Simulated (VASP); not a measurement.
# Sr3In2Pt4 (a cell with a defect) in VASP: a series of runs

One crystal, Sr3In2Pt4 (a cell with a defect), is run at these levels: PBE; tasks: single point.

Program: VASP 6.6.1. These are calculated values, not measurements. Logs are shortened: lines on timing, memory, paths and dates and some standing lists are left out, and cuts for length are marked.

### 1 The crystal as given

The cell holds a defect, 9 atoms: a = 6.003 Å, b = 6.003 Å, c = 8.386 Å, α = 78.65°, β = 78.65°, γ = 60.52°.

### 2 Single point, PBE

INCAR

```
SYSTEM = Sr3In2Pt4
PREC     = Accurate       ! precision mode
ENCUT    = 520            ! plane-wave cutoff, eV
EDIFF    = 1E-7           ! SCF threshold, eV
ISMEAR   = -1             ! smearing method
SIGMA    = 0.1            ! smearing width, eV
LREAL    = .FALSE.        ! projectors in reciprocal space
LASPH    = .TRUE.         ! aspherical terms in the spheres
NELM     = 100            ! most SCF steps
ALGO     = Fast           ! electronic algorithm
ISIF     = 2              ! what is computed and relaxed
LWAVE    = .FALSE.        ! write WAVECAR
LCHARG   = .FALSE.        ! write CHGCAR
GGA      = PE             ! functional
NBANDS   = 58             ! bands
```

KPOINTS

```
regular mesh
0
G
  3 3 2
  0 0 0
```

POSCAR

```
Sr3In2Pt4
1.0
    5.1851640000      3.0248470000      0.0000000000
    5.1851640000     -3.0248470000      0.0000000000
    1.9106130000      0.0000000000     -8.1651890000
Pt In Sr
4 2 3
Direct
    0.2777385874      0.9868005664      0.9962860627
    0.0209058949      0.7106687159      0.4984539856
    0.7105456524     -0.0072205685      0.0149188218
    1.0099341185      0.2837314378      0.4844717005
    0.0867446386      0.9040795319      0.7466876762
    0.8752437185      0.1204547986      0.2537766119
    0.7793212771      0.5165175716      0.8335105287
    0.5109884379      0.7840052218      0.3750662722
    0.2112687869      0.4927782318      0.1423259155
```

Potentials or basis: VASP PAW PBE potentials, release 64 (Pt, In_d, Sr_sv).

Command:

```
$ cat potpaw_PBE.64/Pt/POTCAR potpaw_PBE.64/In_d/POTCAR potpaw_PBE.64/Sr_sv/POTCAR > POTCAR
$ mpirun -np 1 vasp_std > vasp.out
```

OUTCAR:

```text
SYSTEM = Sr3In2Pt4
   PREC = Accurate
   ENCUT = 520
   EDIFF = 1E-7
   ISMEAR = -1
   LREAL = .FALSE.
   LASPH = .TRUE.
   NELM = 100
   ISIF = 2
   GGA = PE

 ion  position               nearest neighbor table
   1  0.278  0.987  0.996-   3 2.65   5 2.80   6 2.80   9 3.16   7 3.23   9 3.31   3 3.36   7 3.39
                             8 3.48
   2  0.021  0.711  0.498-   4 2.62   5 2.75   6 2.76   8 3.13   7 3.18   8 3.22   9 3.26   4 3.39

   3  0.711  0.993  0.015-   1 2.65   6 2.78   5 2.78   9 3.21   9 3.21   8 3.27   7 3.31   1 3.36
                             7 3.39
   4  0.010  0.284  0.484-   2 2.62   6 2.74   5 2.76   8 3.16   9 3.16   8 3.16   7 3.25   2 3.39

   5  0.087  0.904  0.747-   2 2.75   4 2.76   3 2.78   1 2.80   7 3.36   7 3.52   8 3.56   9 3.69
                             7 3.77
   6  0.875  0.120  0.254-   4 2.74   2 2.76   3 2.78   1 2.80   9 3.51   8 3.54   8 3.58   9 3.58
                             9 3.69   8 3.72   7 3.82
   7  0.779  0.517  0.834-   2 3.18   1 3.23   4 3.25   3 3.31   5 3.36   1 3.39   3 3.39   5 3.52
                             5 3.77   6 3.82   9 3.90   9 3.95   8 4.17   8 4.82
   8  0.511  0.784  0.375-   2 3.13   4 3.16   4 3.16   2 3.22   3 3.27   1 3.48   6 3.54   5 3.56
                             6 3.58   6 3.72   9 3.93   9 3.97   9 3.99   7 4.17   7 4.82
   9  0.211  0.493  0.142-   4 3.16   1 3.16   3 3.21   3 3.21   2 3.26   1 3.31   6 3.51   6 3.58
                             5 3.69   6 3.69   7 3.90   8 3.93   7 3.95   8 3.97   8 3.99

  LATTYP: Found a base centered monoclinic cell.
 ALAT       =    10.3703280000
 B/A-ratio  =     0.5833657335
 C/A-ratio  =     0.8086289114
 COS(beta)  =    -0.2278405240

  Lattice vectors:

 A1 = (  -5.1851640000,  -3.0248470000,   0.0000000000)
 A2 = (  -5.1851640000,   3.0248470000,   0.0000000000)
 A3 = (   1.9106130000,   0.0000000000,  -8.1651890000)

Analysis of symmetry for initial positions (statically):
=====================================================================
 Subroutine PRICEL returns:
 Original cell was already a primitive cell.

 Routine SETGRP: Setting up the symmetry group for a
 base centered monoclinic supercell.

 Subroutine GETGRP returns: Found  1 space group operations
 (whereof  1 operations were pure point group operations)
 out of a pool of  4 trial point group operations.

The static configuration has the point symmetry C_1 .

Analysis of symmetry for dynamics (positions and initial velocities):
=====================================================================
 Subroutine PRICEL returns:
 Original cell was already a primitive cell.

 Routine SETGRP: Setting up the symmetry group for a
 base centered monoclinic supercell.

 Subroutine GETGRP returns: Found  1 space group operations
 (whereof  1 operations were pure point group operations)
 out of a pool of  4 trial point group operations.

The dynamic configuration has the point symmetry C_1 .

 Subroutine INISYM returns: Found  1 space group operations
 (whereof  1 operations are pure point group operations),
 and found     1 'primitive' translations

----------------------------------------------------------------------------------------

                                     Primitive cell

  volume of cell :     256.1310

  direct lattice vectors                    reciprocal lattice vectors
     5.185164000  3.024847000  0.000000000     0.096428965  0.165297617  0.022563891
     5.185164000 -3.024847000  0.000000000     0.096428965 -0.165297617  0.022563891
     1.910613000  0.000000000 -8.165189000     0.000000000  0.000000000 -0.122471139

  length of vectors
     6.002968023  6.002968023  8.385747041     0.192693997  0.192693997  0.122471139

  position of ions in fractional coordinates (direct lattice)
     0.277738587  0.986800566  0.996286063
     0.020905895  0.710668716  0.498453986
     0.710545652  0.992779431  0.014918822
     0.009934118  0.283731438  0.484471701
     0.086744639  0.904079532  0.746687676
     0.875243719  0.120454799  0.253776612
     0.779321277  0.516517572  0.833510529
     0.510988438  0.784005222  0.375066272
     0.211268787  0.492778232  0.142325916

  ion indices of the primitive-cell ions
   primitive index   ion index
                 1           1
                 2           2
                 3           3
                 4           4
                 5           5
                 6           6
                 7           7
                 8           8
                 9           9

----------------------------------------------------------------------------------------

 KPOINTS: regular mesh

Automatic generation of k-mesh.
 Grid dimensions read from file:
 generate k-points for:    3    3    2

 Generating k-lattice:

  Cartesian coordinates                     Fractional coordinates (reciprocal lattice)
     0.032142988  0.055099206  0.007521297     0.333333333  0.000000000  0.000000000
     0.032142988 -0.055099206  0.007521297     0.000000000  0.333333333  0.000000000
     0.000000000  0.000000000 -0.061235570     0.000000000  0.000000000  0.500000000

  Length of vectors
     0.064231332  0.064231332  0.061235570

  Shift w.r.t. Gamma in fractional coordinates (k-lattice)
     0.000000000  0.000000000  0.000000000

 Subroutine IBZKPT returns following result:
 ===========================================

 Found     10 irreducible k-points:

 Following reciprocal coordinates:
            Coordinates               Weight
  0.000000  0.000000  0.000000      1.000000
  0.333333  0.000000 -0.000000      2.000000
 -0.000000 -0.333333  0.000000      2.000000
  0.333333  0.333333 -0.000000      2.000000
 -0.333333  0.333333  0.000000      2.000000
  0.000000  0.000000  0.500000      1.000000
  0.333333  0.000000  0.500000      2.000000
 -0.000000 -0.333333  0.500000      2.000000
  0.333333  0.333333  0.500000      2.000000
 -0.333333  0.333333  0.500000      2.000000
   k-points           NKPTS =     10   k-points in BZ     NKDIM =     10   number of bands    NBANDS=     58
   number of dos      NEDOS =    301   number of ions     NIONS =      9
   total plane-waves  NPLWV = 147456
   dimension x,y,z NGX =    48 NGY =   48 NGZ =   64
   dimension x,y,z NGXF=    96 NGYF=   96 NGZF=  128
   ions per type =               4   2   3
   NGX,Y,Z   is equivalent  to a cutoff of  13.29, 13.29, 12.69 a.u.
   NGXF,Y,Z  is equivalent  to a cutoff of  26.59, 26.59, 25.38 a.u.
 SYSTEM =  Sr3In2Pt4
   PREC   = accura    normal or accurate (medium, high low for compatibility)
   ISTART =      0    job   : 0-new  1-cont  2-samecut
   ICHARG =      2    charge: 1-file 2-atom 10-const
   ISPIN  =      1    spin polarized calculation?
   LNONCOLLINEAR =      F non collinear calculations
   LSORBIT =      F    spin-orbit coupling
   LASPH  =      T    aspherical Exc in radial PAW
   ENCUT  =  520.0 eV  38.22 Ry    6.18 a.u.  11.16 11.16 15.59*2*pi/ulx,y,z
   NELM   =    100;   NELMIN=  2; NELMDL= -5     # of ELM steps
   EDIFF  = 0.1E-06   stopping-criterion for ELM
   LREAL  =      F    real-space projection
   EDIFFG = 0.1E-05   stopping-criterion for IOM
   NSW    =      0    number of steps for IOM
   IBRION =     -1    ionic relax: 0-MD 1-quasi-New 2-CG
   NFREE  =      0    steps in history (QN), initial steepest desc. (CG)
   ISIF   =      2    stress and relaxation
   ISYM   =      2    0-nonsym 1-usesym 2-fastsym
   POTIM  = 0.5000    time-step for ionic-motion
   TEBEG  =    0.0;   TEEND  =   0.0 temperature during run
   PSTRESS=    0.0 pullay stress
   NELECT =      96.0000    total number of electrons
   NUPDOWN=      -1.0000    fix difference up-down
   EMIN   =  10.00;   EMAX   =-10.00  energy-range for DOS
   EFERMI =   0.00;   METHOD = LEGACY
   ISMEAR =    -1;   SIGMA  =   0.10  broadening in eV -4-tet -1-fermi 0-gaus
   EFERMI_NEDOS =   21; number of points for ismear=-14 and -15
   IALGO  =     68    algorithm
   IMIX   =      4    mixing-type and parameters
     AMIX     =   0.40;   BMIX     =  1.00
     AMIX_MAG =   1.60;   BMIX_MAG =  1.00
  volume/ion in A,a.u.               =      28.46       192.05
  Fermi-wavevector in a.u.,A,eV,Ry     =   1.180351  2.230540 18.956026  1.393229
  Thomas-Fermi vector in A             =   2.316645
   LORBIT       =      0    0 simple, 1 ext, 2 COOP (PROOUT), +10 PAW based schemes
   GGA     = PE    functional components
   LHFCALC =     F    Hartree Fock is set to
   AEXX    =    0.0000 exact exchange contribution
   IVDW    =     0    specifies the selected vdW correction
   LEPSILON=     F    determine dielectric tensor
   LRPA    =     F    only Hartree local field effects (RPA)
 non-spin polarized calculation
 RMM-DIIS sequential band-by-band and
  energy-cutoff  :      520.00
  volume of cell :      256.13
 maximum number of plane-waves:      6917
 NGX is ok and might be reduce to    48
   NGX = 23   NGY = 23   NGZ = 31

 number of electron      96.0000007 magnetization

 Free energy of the ion-electron system (eV)
  ---------------------------------------------------
  ext. energy  EPLUGINS =         0.00000000
  ---------------------------------------------------
  free energy    TOTEN  =       -40.09600896 eV

  energy without entropy =      -39.99051609  energy(sigma->0) =      -40.04326253

 E-fermi :   4.6329     XC(G=0):  -9.5207

 val. band max:        4.5799023147   @ k =   0.3333   0.3333   0.5000
 cond. band min:       4.7010186509   @ k =   0.3333   0.3333  -0.0000
 fundamental gap:      0.1211163362
 Fermi energy:         4.6328949190

 k-point     1 :       0.0000    0.0000    0.0000
  band No.  band energies     occupation
      1     -30.9628      2.00000
      2     -30.6948      2.00000
      3     -30.6702      2.00000
      4     -13.0931      2.00000
      5     -13.0167      2.00000
      6     -12.9653      2.00000
[... 599 lines left out ...]
     57       7.7136      0.00000
     58       8.2996      0.00000

------------------------ aborting loop because EDIFF is reached ----------------------------------------

  FORCE on cell =-STRESS in cart. coord.  units (eV):
  Direction    XX          YY          ZZ          XY          YZ          ZX
  --------------------------------------------------------------------------------------
  -------------------------------------------------------------------------------------
  Total       -4.2097313     -1.8367803     -1.3776048      0.7924602      0.4443453      0.6786191
  in kB      -26.3331499    -11.4896194     -8.6173368      4.9570796      2.7795147      4.2449687
  external PRESSURE =     -15.4800354 kB  Pullay stress =       0.0000000 kB

 VOLUME and BASIS-vectors are now :
 -----------------------------------------------------------------------------
  energy-cutoff  :      520.00
  volume of cell :      256.13
      direct lattice vectors                 reciprocal lattice vectors
     5.185164000  3.024847000  0.000000000     0.096428965  0.165297617  0.022563891
     5.185164000 -3.024847000  0.000000000     0.096428965 -0.165297617  0.022563891
     1.910613000  0.000000000 -8.165189000     0.000000000  0.000000000 -0.122471139

 POSITION                                       TOTAL-FORCE (eV/Angst)
 -----------------------------------------------------------------------------------
      8.46036     -2.14480     -8.13486         0.015072     -0.002173      0.000407
      4.74569     -2.08643     -4.06997        -0.011215      0.004344      0.001665
      8.86052     -0.85371     -0.12181        -0.008097     -0.004936      0.006605
      2.44834     -0.82819     -3.95580         0.010217     -0.007152     -0.002979
      6.56422     -2.47231     -6.09685        -0.003686      0.006629      0.000785
      5.64773      2.28312     -2.07213        -0.002417     -0.004514     -0.005199
      8.31165      0.79494     -6.80577        -0.000523     -0.002731     -0.003821
      7.43136     -0.82583     -3.06249         0.002520      0.006019      0.002273
      3.92253     -0.85152     -1.16212        -0.001870      0.004514      0.000264
 -----------------------------------------------------------------------------------
    total drift:                                0.002342     -0.000279     -0.000367

  FREE ENERGIE OF THE ION-ELECTRON SYSTEM (eV)
  ---------------------------------------------------
  free  energy   TOTEN  =       -40.0960089567 eV

  energy  without entropy=      -39.9905160949  energy(sigma->0) =      -40.04326253
```

Wall time 10 min (1 thread of Intel Xeon Platinum 8488C (Sapphire Rapids), shared host); peak memory 0.46 GiB.

What came out:

| Item | Value |
| --- | --- |
| Free energy | -40.0960 eV |
| Pressure | -1.5 GPa |
| Largest force | 0.015 eV/Å |
| Band gap on the k mesh | none (metal or under the smearing width) |

Forces on the atoms (eV/Å):
```
Pt   0.015 -0.002  0.000
Pt  -0.011  0.004  0.002
Pt  -0.008 -0.005  0.007
Pt   0.010 -0.007 -0.003
In  -0.004  0.007  0.001
In  -0.002 -0.005 -0.005
Sr  -0.001 -0.003 -0.004
Sr   0.003  0.006  0.002
Sr  -0.002  0.005  0.000
```

Levels at points of the mesh, in eV from the Fermi level:
| k point | band 44 | band 45 | band 46 | band 47 | band 48 | band 49 | band 50 | band 51 | band 52 | band 53 |
| --- | --- | --- | --- | --- | --- | --- | --- | --- | --- | --- |
| (0.00, 0.00, 0.00) | -1.52 | -1.28 | -0.72 | 0.20 | 0.26 | 0.34 | 0.47 | 0.75 | 1.03 | 1.42 |
| (0.00, 0.00, 0.50) | -1.52 | -1.29 | -1.23 | 0.20 | 0.31 | 0.49 | 0.55 | 0.81 | 1.02 | 1.20 |

Caveat: the k mesh is coarse (spacing up to 0.40 Å⁻¹), so the values aren't converged.

### 3 Single point, PBE

INCAR

```
SYSTEM = Sr3In2Pt4
PREC = Accurate ; ENCUT = 520
EDIFF = 1E-6 ; ISMEAR = -1
SIGMA = 0.1 ; LREAL = .False.
LASPH = .True. ; NELM = 100
ALGO = Fast ; ISIF = 2
LWAVE = .False. ; LCHARG = .True.
GGA = PE ; LELF = .True.
LVHAR = .True. ; NBANDS = 58
```

KPOINTS

```
Automatic mesh
0
Gamma
  3 3 2
  0 0 0
```

POSCAR

```
Sr3In2Pt4
1.0
    5.1851640000      3.0248470000      0.0000000000
    5.1851640000     -3.0248470000      0.0000000000
    1.9106130000      0.0000000000     -8.1651890000
Pt In Sr
4 2 3
Direct
    0.2852911721      0.9898220128      0.9821094160
    0.0413276638      0.6965399770      0.5030769037
    0.7024633937     -0.0009295382      0.0229548881
    0.9718269076      0.3044728233      0.4883749782
    0.0612184949      0.9061782565      0.7529029640
    0.9158720617      0.1074417510      0.2455819455
    0.7870939474      0.4994053469      0.8432697639
    0.5049492716      0.8879663300      0.4345920223
    0.2082312479      0.5058522515      0.1460776964
```

Potentials or basis: VASP PAW PBE potentials, release 64 (Pt, In_d, Sr_sv).

Command:

```
$ cat potpaw_PBE.64/Pt/POTCAR potpaw_PBE.64/In_d/POTCAR potpaw_PBE.64/Sr_sv/POTCAR > POTCAR
$ mpirun -np 1 vasp_std > vasp.out
```

Wall time 7 min (1 thread of Intel Xeon Platinum 8488C (Sapphire Rapids), shared host); peak memory 0.46 GiB.

The run converged. Its results:

| Quantity | Value |
| --- | --- |
| Free energy | -39.7005 eV |
| Pressure | -0.8 GPa |
| Largest force | 0.545 eV/Å |
| Band gap on the k mesh | none (metal or under the smearing width) |

Forces in eV/Å, atoms in the order of the input:
```
Pt   0.039 -0.005 -0.067
Pt   0.038 -0.085 -0.029
Pt   0.010 -0.047 -0.060
Pt   0.121  0.063 -0.030
In   0.066 -0.029  0.020
In  -0.013 -0.101 -0.075
Sr   0.045 -0.042 -0.059
Sr  -0.380  0.227  0.318
Sr   0.074  0.019 -0.017
```

Stress tensor (GPa, compression positive):
```
-1.67  0.50  0.93
 0.50 -0.34  0.07
 0.93  0.07 -0.41
```

Levels at points of the mesh, in eV from the Fermi level:
```tsv
k point	band 45	band 46	band 47	band 48	band 49	band 50	band 51	band 52
(0.00, 0.00, 0.00)	-1.53	-0.76	0.07	0.12	0.32	0.46	0.73	1.04
(0.00, 0.00, 0.50)	-1.50	-1.17	0.02	0.12	0.39	0.65	0.88	1.01
```

Caveat: the k mesh is coarse (spacing up to 0.40 Å⁻¹), so the values aren't converged.
